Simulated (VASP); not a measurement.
# NaAsF6 (Fm-3m) in VASP: single point with PBEsol

Aim: the single point of NaAsF6 with PBEsol.

Everything below comes from runs of VASP 6.6.1. Logs are shortened: lines on timing, memory, paths and dates and some standing lists are left out, and cuts for length are marked.

## (1) The cell of the first run

The structure is cubic, space group Fm-3m (No. 225). Conventional cell: a = 7.966 Å, b = 7.966 Å, c = 7.966 Å, α = 90.00°, β = 90.00°, γ = 90.00°. Within 3.0 Å of Na (site symmetry m-3m) lie 6 F at 2.24 Å. Within 2.3 Å of As (site symmetry m-3m) lie 6 F at 1.74 Å. Within 2.3 Å of F (site symmetry 4mm) lie 1 As at 1.74 Å and 1 Na at 2.24 Å.

## (2) Single point, PBEsol

File INCAR:

```
SYSTEM = NaAsF6
  PREC = Accurate
  ENCUT = 520
  EDIFF = 1E-6
  ISMEAR = 0
  SIGMA = 0.01
  LREAL = .FALSE.
  LASPH = .TRUE.
  NELM = 60
  ALGO = Normal
  ISIF = 2
  LWAVE = .FALSE.
  LCHARG = .FALSE.
  GGA = PS
  NBANDS = 37
```

File KPOINTS:

```
regular mesh
0
G
  4 4 4
  0 0 0
```

File POSCAR:

```
NaAsF6
1.0
    0.0000000000      3.9830493200      3.9830493200
    3.9830493200      0.0000000000      3.9830493200
    3.9830493200      3.9830493200      0.0000000000
Na As F
1 1 6
Direct
    0.5000000000      0.5000000000      0.5000000000
    0.0000000000      0.0000000000      0.0000000000
    0.7816298800      0.7816298800      0.2183701200
    0.2183701200      0.7816298800      0.2183701200
    0.7816298800      0.2183701200      0.2183701200
    0.2183701200      0.2183701200      0.7816298800
    0.7816298800      0.2183701200      0.7816298800
    0.2183701200      0.7816298800      0.7816298800
```

Potentials or basis: VASP PAW PBE potentials, release 64 (Na_pv, As, F).

Run with:

```console
> cat potpaw_PBE.64/Na_pv/POTCAR potpaw_PBE.64/As/POTCAR potpaw_PBE.64/F/POTCAR > POTCAR
> mpirun -np 1 vasp_std > vasp.out
```

OUTCAR:

```text
SYSTEM = NaAsF6
   PREC = Accurate
   ENCUT = 520
   EDIFF = 1E-6
   ISMEAR = 0
   LREAL = .FALSE.
   LASPH = .TRUE.
   NELM = 60
   ISIF = 2
   GGA = PS

 ion  position               nearest neighbor table
   1  0.500  0.500  0.500-   3 2.24   4 2.24   5 2.24   6 2.24   7 2.24   8 2.24
   2  0.000  0.000  0.000-   3 1.74   4 1.74   5 1.74   6 1.74   7 1.74   8 1.74
   3  0.782  0.782  0.218-   2 1.74   1 2.24
   4  0.218  0.782  0.218-   2 1.74   1 2.24
   5  0.782  0.218  0.218-   2 1.74   1 2.24
   6  0.218  0.218  0.782-   2 1.74   1 2.24
   7  0.782  0.218  0.782-   2 1.74   1 2.24
   8  0.218  0.782  0.782-   2 1.74   1 2.24

  LATTYP: Found a face centered cubic cell.
 ALAT       =     7.9660986400

  Lattice vectors:

 A1 = (   0.0000000000,   3.9830493200,   3.9830493200)
 A2 = (   3.9830493200,   0.0000000000,   3.9830493200)
 A3 = (   3.9830493200,   3.9830493200,   0.0000000000)

Analysis of symmetry for initial positions (statically):
=====================================================================
 Subroutine PRICEL returns:
 Original cell was already a primitive cell.

 Routine SETGRP: Setting up the symmetry group for a
 face centered cubic supercell.

 Subroutine GETGRP returns: Found 48 space group operations
 (whereof 48 operations were pure point group operations)
 out of a pool of 48 trial point group operations.

The static configuration has the point symmetry O_h .

Analysis of symmetry for dynamics (positions and initial velocities):
=====================================================================
 Subroutine PRICEL returns:
 Original cell was already a primitive cell.

 Routine SETGRP: Setting up the symmetry group for a
 face centered cubic supercell.

 Subroutine GETGRP returns: Found 48 space group operations
 (whereof 48 operations were pure point group operations)
 out of a pool of 48 trial point group operations.

The dynamic configuration has the point symmetry O_h .

 Subroutine INISYM returns: Found 48 space group operations
 (whereof 48 operations are pure point group operations),
 and found     1 'primitive' translations

----------------------------------------------------------------------------------------

                                     Primitive cell

  volume of cell :     126.3796

  direct lattice vectors                    reciprocal lattice vectors
     0.000000000  3.983049320  3.983049320    -0.125531963  0.125531963  0.125531963
     3.983049320  0.000000000  3.983049320     0.125531963 -0.125531963  0.125531963
     3.983049320  3.983049320  0.000000000     0.125531963  0.125531963 -0.125531963

  length of vectors
     5.632882368  5.632882368  5.632882368     0.217427738  0.217427738  0.217427738

  position of ions in fractional coordinates (direct lattice)
     0.500000000  0.500000000  0.500000000
     0.000000000  0.000000000  0.000000000
     0.781629880  0.781629880  0.218370120
     0.218370120  0.781629880  0.218370120
     0.781629880  0.218370120  0.218370120
     0.218370120  0.218370120  0.781629880
     0.781629880  0.218370120  0.781629880
     0.218370120  0.781629880  0.781629880

  ion indices of the primitive-cell ions
   primitive index   ion index
                 1           1
                 2           2
                 3           3
                 4           4
                 5           5
                 6           6
                 7           7
                 8           8

----------------------------------------------------------------------------------------

 KPOINTS: regular mesh

Automatic generation of k-mesh.
 Grid dimensions read from file:
 generate k-points for:    4    4    4

 Generating k-lattice:

  Cartesian coordinates                     Fractional coordinates (reciprocal lattice)
    -0.031382991  0.031382991  0.031382991     0.250000000  0.000000000  0.000000000
     0.031382991 -0.031382991  0.031382991     0.000000000  0.250000000  0.000000000
     0.031382991  0.031382991 -0.031382991     0.000000000  0.000000000  0.250000000

  Length of vectors
     0.054356934  0.054356934  0.054356934

  Shift w.r.t. Gamma in fractional coordinates (k-lattice)
     0.000000000  0.000000000  0.000000000

 Subroutine IBZKPT returns following result:
 ===========================================

 Found      8 irreducible k-points:

 Following reciprocal coordinates:
            Coordinates               Weight
  0.000000  0.000000  0.000000      1.000000
  0.250000  0.000000  0.000000      8.000000
  0.500000  0.000000  0.000000      4.000000
  0.250000  0.250000  0.000000      6.000000
  0.500000  0.250000  0.000000     24.000000
 -0.250000  0.250000  0.000000     12.000000
  0.500000  0.500000  0.000000      3.000000
 -0.250000  0.500000  0.250000      6.000000
   k-points           NKPTS =      8   k-points in BZ     NKDIM =      8   number of bands    NBANDS=     37
   number of dos      NEDOS =    301   number of ions     NIONS =      8
   total plane-waves  NPLWV =  74088
   dimension x,y,z NGX =    42 NGY =   42 NGZ =   42
   dimension x,y,z NGXF=    84 NGYF=   84 NGZF=   84
   ions per type =               1   1   6
   NGX,Y,Z   is equivalent  to a cutoff of  12.40, 12.40, 12.40 a.u.
   NGXF,Y,Z  is equivalent  to a cutoff of  24.79, 24.79, 24.79 a.u.
 SYSTEM =  NaAsF6
   PREC   = accura    normal or accurate (medium, high low for compatibility)
   ISTART =      0    job   : 0-new  1-cont  2-samecut
   ICHARG =      2    charge: 1-file 2-atom 10-const
   ISPIN  =      1    spin polarized calculation?
   LNONCOLLINEAR =      F non collinear calculations
   LSORBIT =      F    spin-orbit coupling
   LASPH  =      T    aspherical Exc in radial PAW
   ENCUT  =  520.0 eV  38.22 Ry    6.18 a.u.  10.47 10.47 10.47*2*pi/ulx,y,z
   NELM   =     60;   NELMIN=  2; NELMDL= -5     # of ELM steps
   EDIFF  = 0.1E-05   stopping-criterion for ELM
   LREAL  =      F    real-space projection
   EDIFFG = 0.1E-04   stopping-criterion for IOM
   NSW    =      0    number of steps for IOM
   IBRION =     -1    ionic relax: 0-MD 1-quasi-New 2-CG
   NFREE  =      0    steps in history (QN), initial steepest desc. (CG)
   ISIF   =      2    stress and relaxation
   ISYM   =      2    0-nonsym 1-usesym 2-fastsym
   POTIM  = 0.5000    time-step for ionic-motion
   TEBEG  =    0.0;   TEEND  =   0.0 temperature during run
   PSTRESS=    0.0 pullay stress
   NELECT =      54.0000    total number of electrons
   NUPDOWN=      -1.0000    fix difference up-down
   EMIN   =  10.00;   EMAX   =-10.00  energy-range for DOS
   EFERMI =   0.00;   METHOD = LEGACY
   ISMEAR =     0;   SIGMA  =   0.01  broadening in eV -4-tet -1-fermi 0-gaus
   EFERMI_NEDOS =   21; number of points for ismear=-14 and -15
   IALGO  =     38    algorithm
   IMIX   =      4    mixing-type and parameters
     AMIX     =   0.40;   BMIX     =  1.00
     AMIX_MAG =   1.60;   BMIX_MAG =  1.00
  volume/ion in A,a.u.               =      15.80       106.61
  Fermi-wavevector in a.u.,A,eV,Ry     =   1.233049  2.330125 20.686438  1.520410
  Thomas-Fermi vector in A             =   2.367795
   LORBIT       =      0    0 simple, 1 ext, 2 COOP (PROOUT), +10 PAW based schemes
   GGA     = PS    functional components
   LHFCALC =     F    Hartree Fock is set to
   AEXX    =    0.0000 exact exchange contribution
   IVDW    =     0    specifies the selected vdW correction
   LEPSILON=     F    determine dielectric tensor
   LRPA    =     F    only Hartree local field effects (RPA)
 non-spin polarized calculation
 Gauss-broadening in eV      SIGMA  =   0.01
  energy-cutoff  :      520.00
  volume of cell :      126.38
 maximum number of plane-waves:      3479
 NGX is ok and might be reduce to    42
   NGX = 21   NGY = 21   NGZ = 21

 number of electron      53.9999984 magnetization

 Free energy of the ion-electron system (eV)
  ---------------------------------------------------
  ext. energy  EPLUGINS =         0.00000000
  ---------------------------------------------------
  free energy    TOTEN  =       -37.24455613 eV

  energy without entropy =      -37.24455613  energy(sigma->0) =      -37.24455613

 E-fermi :  -3.9738     XC(G=0):  -7.8217

 val. band max:       -4.0532057211   @ k =   0.0000   0.0000   0.0000
 cond. band min:       1.4334549109   @ k =   0.0000   0.0000   0.0000
 fundamental gap:      5.4866606320
 Fermi energy:        -3.9738171911

 k-point     1 :       0.0000    0.0000    0.0000
  band No.  band energies     occupation
      1     -26.4332      2.00000
      2     -24.8258      2.00000
      3     -24.8258      2.00000
      4     -24.8258      2.00000
      5     -23.9966      2.00000
      6     -23.9966      2.00000
[... 29 lines left out ...]
     36      11.0499      0.00000
     37      11.8822      0.00000

 k-point     2 :       0.2500    0.0000    0.0000
  band No.  band energies     occupation
      1     -26.4224      2.00000
      2     -24.8331      2.00000
      3     -24.7992      2.00000
      4     -24.7992      2.00000
      5     -24.0414      2.00000
      6     -24.0414      2.00000
[... 29 lines left out ...]
     36      11.0520      0.00000
     37      11.5015      0.00000

 k-point     3 :       0.5000    0.0000    0.0000
  band No.  band energies     occupation
      1     -26.4121      2.00000
      2     -24.8409      2.00000
      3     -24.7702      2.00000
      4     -24.7702      2.00000
      5     -24.0892      2.00000
      6     -24.0892      2.00000
[... 29 lines left out ...]
     36      10.9229      0.00000
     37      11.4471      0.00000
[... 121 lines left out ...]
 k-point     7 :       0.5000    0.5000    0.0000
  band No.  band energies     occupation
      1     -26.3853      2.00000
      2     -24.8402      2.00000
      3     -24.8326      2.00000
      4     -24.8326      2.00000
      5     -24.0621      2.00000
      6     -23.9916      2.00000
[... 29 lines left out ...]
     36      10.6174      0.00000
     37      11.3844      0.00000

 k-point     8 :      -0.2500    0.5000    0.2500
  band No.  band energies     occupation
      1     -26.3905      2.00000
      2     -24.8365      2.00000
      3     -24.8365      2.00000
      4     -24.7952      2.00000
      5     -24.0563      2.00000
      6     -24.0430      2.00000
[... 29 lines left out ...]
     36      11.5050      0.00000
     37      11.5051      0.00000

------------------------ aborting loop because EDIFF is reached ----------------------------------------

  FORCE on cell =-STRESS in cart. coord.  units (eV):
  Direction    XX          YY          ZZ          XY          YZ          ZX
  --------------------------------------------------------------------------------------
  -------------------------------------------------------------------------------------
  Total        2.2351761      2.2351761      2.2351761     -0.0000000     -0.0000000     -0.0000000
  in kB       28.3364396     28.3364396     28.3364396     -0.0000000     -0.0000000     -0.0000000
  external PRESSURE =      28.3364396 kB  Pullay stress =       0.0000000 kB

 VOLUME and BASIS-vectors are now :
 -----------------------------------------------------------------------------
  energy-cutoff  :      520.00
  volume of cell :      126.38
      direct lattice vectors                 reciprocal lattice vectors
     0.000000000  3.983049320  3.983049320    -0.125531963  0.125531963  0.125531963
     3.983049320  0.000000000  3.983049320     0.125531963 -0.125531963  0.125531963
     3.983049320  3.983049320  0.000000000     0.125531963  0.125531963 -0.125531963

 POSITION                                       TOTAL-FORCE (eV/Angst)
 -----------------------------------------------------------------------------------
      3.98305      3.98305      3.98305         0.000000      0.000000     -0.000000
      0.00000      0.00000      0.00000         0.000000      0.000000      0.000000
      3.98305      3.98305      6.22654         0.000000      0.000000     -0.427263
      3.98305      1.73956      3.98305         0.000000      0.427263      0.000000
      1.73956      3.98305      3.98305         0.427263      0.000000      0.000000
      3.98305      3.98305      1.73956         0.000000      0.000000      0.427263
      3.98305      6.22654      3.98305         0.000000     -0.427263      0.000000
      6.22654      3.98305      3.98305        -0.427263      0.000000      0.000000
 -----------------------------------------------------------------------------------
    total drift:                                0.000000     -0.000000      0.000000

  FREE ENERGIE OF THE ION-ELECTRON SYSTEM (eV)
  ---------------------------------------------------
  free  energy   TOTEN  =       -37.2445561284 eV

  energy  without entropy=      -37.2445561284  energy(sigma->0) =      -37.24455613
```

Wall time 45 s (1 thread of AMD EPYC 7R13, shared host); peak memory 0.26 GiB.

Results:

```yaml
Free_energy: -37.2446 eV
Pressure: 2.8 GPa
Largest_force: 0.427 eV/Å
Band_gap_on_the_k_mesh: 5.49 eV, direct
```

Forces on the atoms (eV/Å):
```
Na   0.000  0.000  0.000
As   0.000  0.000  0.000
F    0.000  0.000 -0.427
F    0.000  0.427  0.000
F    0.427  0.000  0.000
F    0.000  0.000  0.427
F    0.000 -0.427  0.000
F   -0.427  0.000  0.000
```

Caveat: the PAW data sets were made with another functional, which shifts forces and pressure a little.
